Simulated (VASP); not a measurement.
# AgIO3 (Pnma) in VASP: electric field gradients with r2SCAN

Aim: the electric field gradients of AgIO3 with r2SCAN.

Everything below comes from runs of VASP 6.6.1. Logs are shortened: lines on timing, memory, paths and dates and some standing lists are left out, and cuts for length are marked.

## 1. The cell of the first run

It takes space group Pnma (No. 62, orthorhombic). Conventional cell: a = 6.646 Å, b = 8.445 Å, c = 5.915 Å, α = 90.00°, β = 90.00°, γ = 90.00°. Within 3.2 Å of Ag (site symmetry -1) lie 6 O at 2.46 to 2.56 Å. I (site symmetry m) has 3 O at 1.84 to 1.85 Å within 2.4 Å. O (site symmetry 1) has 1 I at 1.85 Å and 2 Ag at 2.46 to 2.54 Å within 2.6 Å. O (site symmetry m) has 1 I at 1.84 Å within 2.4 Å.

## 2. Electric field gradients, r2SCAN

POSCAR

```
AgIO3
1.0
    6.6458170000      0.0000000000      0.0000000000
    0.0000000000      8.4450840000      0.0000000000
    0.0000000000      0.0000000000      5.9150640000
Ag I O
4 4 12
Direct
    0.5000000000      0.0000000000      0.0000000000
    0.5000000000      0.5000000000      0.0000000000
    0.0000000000      0.0000000000      0.5000000000
    0.0000000000      0.5000000000      0.5000000000
    0.0181990000      0.2500000000      0.0121390000
    0.5181990000      0.2500000000      0.4878610000
    0.4818010000      0.7500000000      0.5121390000
    0.9818010000      0.7500000000      0.9878610000
    0.1667190000      0.0855140000      0.1329170000
    0.1667190000      0.4144860000      0.1329170000
    0.3982730000      0.7500000000      0.2150030000
    0.8982730000      0.7500000000      0.2849970000
    0.6667190000      0.0855140000      0.3670830000
    0.6667190000      0.4144860000      0.3670830000
    0.3332810000      0.9144860000      0.6329170000
    0.3332810000      0.5855140000      0.6329170000
    0.1017270000      0.2500000000      0.7150030000
    0.6017270000      0.2500000000      0.7849970000
    0.8332810000      0.5855140000      0.8670830000
    0.8332810000      0.9144860000      0.8670830000
```

INCAR.step1

```
SYSTEM = AgIO3
ALGO     = Normal         ! electronic algorithm
EDIFF    = 1E-4           ! SCF threshold, eV
ENCUT    = 520            ! plane-wave cutoff, eV
GGA      = PE             ! functional
ISMEAR   = -1             ! smearing method
LASPH    = .TRUE.         ! aspherical terms in the spheres
LCHARG   = .FALSE.        ! write CHGCAR
LREAL    = Auto         
LUSENCCL = .FALSE.      
LWAVE    = .TRUE.         ! write WAVECAR
NBANDS   = 88             ! bands
NELM     = 100            ! most SCF steps
PREC     = Accurate       ! precision mode
SIGMA    = 0.02           ! smearing width, eV
```

INCAR.step2

```
SYSTEM = AgIO3
ALGO     = Normal         ! electronic algorithm
EDIFF    = 1E-8           ! SCF threshold, eV
ENCUT    = 520            ! plane-wave cutoff, eV
ISIF     = 2              ! what is computed and relaxed
ISMEAR   = -1             ! smearing method
ISTART   = 1            
LASPH    = .TRUE.         ! aspherical terms in the spheres
LCHARG   = .FALSE.        ! write CHGCAR
LEFG     = .TRUE.       
LMIXTAU  = .TRUE.       
LREAL    = Auto         
LUSENCCL = .FALSE.      
LWAVE    = .FALSE.        ! write WAVECAR
METAGGA  = R2SCAN         ! meta-GGA
NBANDS   = 88             ! bands
NELM     = 100            ! most SCF steps
PREC     = Accurate       ! precision mode
SIGMA    = 0.02           ! smearing width, eV
```

KPOINTS

```
k-points
0
G
  3 3 4
  0 0 0
```

Potentials or basis: VASP PAW PBE potentials, release 64 (Ag, I, O).

Launch:

```sh
$ cat potpaw_PBE.64/Ag/POTCAR potpaw_PBE.64/I/POTCAR potpaw_PBE.64/O/POTCAR > POTCAR
$ cp INCAR.step1 INCAR
$ mpirun -np 1 vasp_std > vasp.out
$ cp INCAR.step2 INCAR
$ mpirun -np 1 vasp_std > vasp.out
```

OUTCAR:

```text
SYSTEM = AgIO3
   EDIFF = 1E-8
   ENCUT = 520
   ISIF = 2
   ISMEAR = -1
   ISTART = 1
   LASPH = .TRUE.
   LREAL = Auto
   METAGGA = R2SCAN
   NELM = 100
   PREC = Accurate

 ion  position               nearest neighbor table
   1  0.500  0.000  0.000-   9 2.46  20 2.46  15 2.54  13 2.54  18 2.56  11 2.56   6 3.58   7 3.58

   2  0.500  0.500  0.000-  10 2.46  19 2.46  16 2.54  14 2.54  18 2.56  11 2.56   6 3.58   7 3.58

   3  0.000  0.000  0.500-  13 2.46  15 2.46   9 2.54  20 2.54  17 2.56  12 2.56   5 3.58   8 3.58
[... 5 lines left out ...]
   7  0.482  0.750  0.512-  11 1.84  15 1.85  16 1.85   2 3.58   1 3.58
   8  0.982  0.750  0.988-  12 1.84  19 1.85  20 1.85   4 3.58   3 3.58
   9  0.167  0.086  0.133-   5 1.85   1 2.46   3 2.54
  10  0.167  0.414  0.133-   5 1.85   2 2.46   4 2.54
  11  0.398  0.750  0.215-   7 1.84   2 2.56   1 2.56
  12  0.898  0.750  0.285-   8 1.84   4 2.56   3 2.56
  13  0.667  0.086  0.367-   6 1.85   3 2.46   1 2.54
  14  0.667  0.414  0.367-   6 1.85   4 2.46   2 2.54
  15  0.333  0.914  0.633-   7 1.85   3 2.46   1 2.54
  16  0.333  0.586  0.633-   7 1.85   4 2.46   2 2.54
  17  0.102  0.250  0.715-   5 1.84   4 2.56   3 2.56
  18  0.602  0.250  0.785-   6 1.84   2 2.56   1 2.56
  19  0.833  0.586  0.867-   8 1.85   2 2.46   4 2.54
  20  0.833  0.914  0.867-   8 1.85   1 2.46   3 2.54

  LATTYP: Found a simple orthorhombic cell.
 ALAT       =     5.9150640000
 B/A-ratio  =     1.1235410133
 C/A-ratio  =     1.4277248733

  Lattice vectors:

 A1 = (   0.0000000000,   0.0000000000,   5.9150640000)
 A2 = (   6.6458170000,   0.0000000000,   0.0000000000)
 A3 = (   0.0000000000,   8.4450840000,   0.0000000000)

Analysis of symmetry for initial positions (statically):
=====================================================================
 Subroutine PRICEL returns:
 Original cell was already a primitive cell.

 Routine SETGRP: Setting up the symmetry group for a
 simple orthorhombic supercell.

 Subroutine GETGRP returns: Found  8 space group operations
 (whereof  2 operations were pure point group operations)
 out of a pool of  8 trial point group operations.

The static configuration has the point symmetry S_2 .
 The point group associated with its full space group is D_2h.

Analysis of symmetry for dynamics (positions and initial velocities):
=====================================================================
 Subroutine PRICEL returns:
 Original cell was already a primitive cell.

 Routine SETGRP: Setting up the symmetry group for a
 simple orthorhombic supercell.

 Subroutine GETGRP returns: Found  8 space group operations
 (whereof  2 operations were pure point group operations)
 out of a pool of  8 trial point group operations.

The dynamic configuration has the point symmetry S_2 .
 The point group associated with its full space group is D_2h.

 Subroutine INISYM returns: Found  8 space group operations
 (whereof  2 operations are pure point group operations),
 and found     1 'primitive' translations

----------------------------------------------------------------------------------------

                                     Primitive cell

  volume of cell :     331.9799

  direct lattice vectors                    reciprocal lattice vectors
     6.645817000  0.000000000  0.000000000     0.150470589  0.000000000  0.000000000
     0.000000000  8.445084000  0.000000000     0.000000000  0.118412084  0.000000000
     0.000000000  0.000000000  5.915064000     0.000000000  0.000000000  0.169059878

  length of vectors
     6.645817000  8.445084000  5.915064000     0.150470589  0.118412084  0.169059878

  position of ions in fractional coordinates (direct lattice)
     0.500000000  0.000000000  0.000000000
     0.500000000  0.500000000  0.000000000
     0.000000000  0.000000000  0.500000000
     0.000000000  0.500000000  0.500000000
     0.018199000  0.250000000  0.012139000
     0.518199000  0.250000000  0.487861000
[... 12 lines left out ...]
     0.833281000  0.585514000  0.867083000
     0.833281000  0.914486000  0.867083000

  ion indices of the primitive-cell ions
   primitive index   ion index
                 1           1
[... 86 lines left out ...]
   POTIM  = 0.5000    time-step for ionic-motion
   TEBEG  =    0.0;   TEEND  =   0.0 temperature during run
   PSTRESS=    0.0 pullay stress
   NELECT =     144.0000    total number of electrons
   NUPDOWN=      -1.0000    fix difference up-down
   EMIN   =  10.00;   EMAX   =-10.00  energy-range for DOS
   EFERMI =   0.00;   METHOD = LEGACY
   ISMEAR =    -1;   SIGMA  =   0.02  broadening in eV -4-tet -1-fermi 0-gaus
   EFERMI_NEDOS =   21; number of points for ismear=-14 and -15
   IALGO  =     38    algorithm
   IMIX   =      4    mixing-type and parameters
     AMIX     =   0.40;   BMIX     =  1.00
     AMIX_MAG =   1.60;   BMIX_MAG =  1.00
  volume/ion in A,a.u.               =      16.60       112.02
  Fermi-wavevector in a.u.,A,eV,Ry     =   1.239248  2.341840 20.894968  1.535737
  Thomas-Fermi vector in A             =   2.373740
   LORBIT       =      0    0 simple, 1 ext, 2 COOP (PROOUT), +10 PAW based schemes
   METAGGA = R2SCAN    functional components
   LHFCALC =     F    Hartree Fock is set to
   AEXX    =    0.0000 exact exchange contribution
   IVDW    =     0    specifies the selected vdW correction
   LEPSILON=     F    determine dielectric tensor
   LRPA    =     F    only Hartree local field effects (RPA)
 non-spin polarized calculation
  energy-cutoff  :      520.00
  volume of cell :      331.98
 maximum number of plane-waves:      8962
 NGX is ok and might be reduce to    50
   NGX = 25   NGY = 31   NGZ = 21

 number of electron     143.9999998 magnetization

 Free energy of the ion-electron system (eV)
  ---------------------------------------------------
  ext. energy  EPLUGINS =         0.00000000
  ---------------------------------------------------
  free energy    TOTEN  =      -261.69508492 eV

  energy without entropy =     -261.69508492  energy(sigma->0) =     -261.69508492

 E-fermi :   4.0475     XC(G=0): -10.2969

 val. band max:        3.6237575905   @ k =   0.0000   0.0000   0.0000
 cond. band min:       5.9170316909   @ k =   0.0000   0.3333   0.5000
 fundamental gap:      2.2932741004
 Fermi energy:         4.0474622875

 k-point     1 :       0.0000    0.0000    0.0000
  band No.  band energies     occupation
      1     -18.3088      2.00000
      2     -18.0983      2.00000
      3     -18.0869      2.00000
      4     -17.9733      2.00000
      5     -15.9194      2.00000
      6     -15.8879      2.00000
[... 1033 lines left out ...]
     83       8.3839      0.00000
     84       8.3839      0.00000
 [bands above 84 left out]

------------------------ aborting loop because EDIFF is reached ----------------------------------------

  FORCE on cell =-STRESS in cart. coord.  units (eV):
  Direction    XX          YY          ZZ          XY          YZ          ZX
  --------------------------------------------------------------------------------------
  -------------------------------------------------------------------------------------
  Total       -8.4566896    -10.6203970    -11.4036449      0.0000000      0.0000000     -0.0000000
  in kB      -40.8130615    -51.2553888    -55.0354431      0.0000000      0.0000000     -0.0000000
  external PRESSURE =     -49.0346311 kB  Pullay stress =       0.0000000 kB

 VOLUME and BASIS-vectors are now :
 -----------------------------------------------------------------------------
  energy-cutoff  :      520.00
  volume of cell :      331.98
      direct lattice vectors                 reciprocal lattice vectors
     6.645817000  0.000000000  0.000000000     0.150470589  0.000000000  0.000000000
     0.000000000  8.445084000  0.000000000     0.000000000  0.118412084  0.000000000
     0.000000000  0.000000000  5.915064000     0.000000000  0.000000000  0.169059878

 POSITION                                       TOTAL-FORCE (eV/Angst)
 -----------------------------------------------------------------------------------
      3.32291      0.00000      0.00000        -0.000000      0.000000     -0.000000
      3.32291      4.22254      0.00000        -0.000000      0.000000     -0.000000
      0.00000      0.00000      2.95753        -0.000000      0.000000     -0.000000
      0.00000      4.22254      2.95753        -0.000000      0.000000     -0.000000
      0.12095      2.11127      0.07180         0.851714      0.000000     -0.314906
      3.44386      2.11127      2.88573         0.851714      0.000000      0.314906
[... 12 lines left out ...]
      5.53783      4.94471      5.12885         0.273297      0.424088      0.264382
      5.53783      7.72291      5.12885         0.273297     -0.424088      0.264382
 -----------------------------------------------------------------------------------
    total drift:                                0.000000      0.000000     -0.000000

  FREE ENERGIE OF THE ION-ELECTRON SYSTEM (eV)
  ---------------------------------------------------
  free  energy   TOTEN  =      -261.6950849181 eV

  energy  without entropy=     -261.6950849181  energy(sigma->0) =     -261.69508492

 Electric field gradients (V/A^2)
---------------------------------------------------------------------
 ion       V_xx      V_yy      V_zz      V_xy      V_xz      V_yz
---------------------------------------------------------------------
   1     -12.290    21.138    -8.848     2.890     3.446     5.962
   2     -12.290    21.138    -8.848    -2.890     3.446    -5.962
   3     -12.290    21.138    -8.848     2.890    -3.446    -5.962
   4     -12.290    21.138    -8.848    -2.890    -3.446     5.962
   5    -471.122   249.606   221.516    -0.000   139.861     0.000
   6    -471.122   249.606   221.516     0.000  -139.861     0.000
[... 12 lines left out ...]
  19      -1.581    32.057   -30.477    99.827    32.248    69.371
  20      -1.581    32.057   -30.477   -99.827    32.248   -69.371
---------------------------------------------------------------------

 Electric field gradients after diagonalization (V/A^2)
 (convention: |V_zz| > |V_xx| > |V_yy|)
----------------------------------------------------------------------
 ion       V_xx      V_yy      V_zz     asymmetry (V_yy - V_xx)/ V_zz
----------------------------------------------------------------------
   1     -14.437    -8.194    22.631       0.276
   2     -14.437    -8.194    22.631       0.276
   3     -14.437    -8.194    22.631       0.276
   4     -14.437    -8.194    22.631       0.276
   5     249.606   248.691  -498.297       0.002
   6     249.606   248.691  -498.297       0.002
[... 12 lines left out ...]
  19     -96.149   -51.242   147.391       0.305
  20     -96.149   -51.242   147.391       0.305
----------------------------------------------------------------------

           NMR quadrupolar parameters

 Cq : quadrupolar parameter    Cq=e*Q*V_zz/h
 eta: asymmetry parameters     (V_yy - V_xx)/ V_zz
 Q  : nuclear electric quadrupole moment in mb (millibarn)
----------------------------------------------------------------------
 ion       Cq(MHz)       eta       Q (mb)
----------------------------------------------------------------------
   1       0.055       0.276       1.000
   2       0.055       0.276       1.000
   3       0.055       0.276       1.000
   4       0.055       0.276       1.000
   5      -1.205       0.002       1.000
   6      -1.205       0.002       1.000
[... 12 lines left out ...]
  19       0.356       0.305       1.000
  20       0.356       0.305       1.000
----------------------------------------------------------------------
```

It took 6.6 min on 1 × NVIDIA H100 80GB with 1 thread of AMD EPYC 7R13 (Zen 3), shared host; peak memory 1.5 GiB.

What came out:

| Item | Value |
| --- | --- |
| Free energy | -261.6951 eV |
| Pressure | -4.9 GPa |
| Largest force | 0.908 eV/Å |
| Band gap on the k mesh | 2.29 eV (least direct gap 2.48 eV) |
| Largest electric field gradient by atom | Ag +22.6; I -498.3; O +147.4, +150.9 (each value once) V/Å² |

Forces in eV/Å, atoms in the order of the input:
```
Ag   0.000  0.000  0.000
Ag   0.000  0.000  0.000
Ag   0.000  0.000  0.000
Ag   0.000  0.000  0.000
I    0.852  0.000 -0.315
I    0.852  0.000  0.315
I   -0.852  0.000 -0.315
I   -0.852  0.000  0.315
O   -0.273  0.424 -0.264
O   -0.273 -0.424 -0.264
O    0.222  0.000  0.803
O    0.222  0.000 -0.803
O   -0.273  0.424  0.264
O   -0.273 -0.424  0.264
O    0.273 -0.424 -0.264
O    0.273  0.424 -0.264
O   -0.222  0.000  0.803
O   -0.222  0.000 -0.803
O    0.273  0.424  0.264
O    0.273 -0.424  0.264
```

Levels at points of the mesh, in eV from the valence-band top:
```
           k point  band 69  band 70  band 71  band 72  band 73  band 74  band 75  band 76
(0.00, 0.00, 0.00)    -0.45    -0.29    -0.16     0.00     2.50     2.76     2.85     3.13
(0.00, 0.00, 0.50)    -0.38    -0.38    -0.24    -0.24     2.47     2.47     2.81     2.81
```

Electric field gradients, principal values (V/Å²):
```
atom    least   middle  greatest (by size)
1 Ag   -8.194  -14.437              22.631
2 Ag   -8.194  -14.437              22.631
3 Ag   -8.194  -14.437              22.631
4 Ag   -8.194  -14.437              22.631
 5 I  248.691  249.606            -498.297
 6 I  248.691  249.606            -498.297
 7 I  248.691  249.606            -498.297
 8 I  248.691  249.606            -498.297
 9 O  -51.242  -96.149             147.391
10 O  -51.242  -96.149             147.391
11 O  -53.934  -96.948             150.882
12 O  -53.934  -96.948             150.882
13 O  -51.242  -96.149             147.391
14 O  -51.242  -96.149             147.391
15 O  -51.242  -96.149             147.391
16 O  -51.242  -96.149             147.391
17 O  -53.934  -96.948             150.882
18 O  -53.934  -96.948             150.882
19 O  -51.242  -96.149             147.391
20 O  -51.242  -96.149             147.391
```

Caveat: the cell stands under tension; without QUAD_EFG the Cq values of the log hold for a quadrupole moment of 1 mb, not for the nuclei; the PAW data sets were made with another functional, which shifts forces and pressure a little; spin-orbit coupling is left out, which moves the levels of the heavy elements.
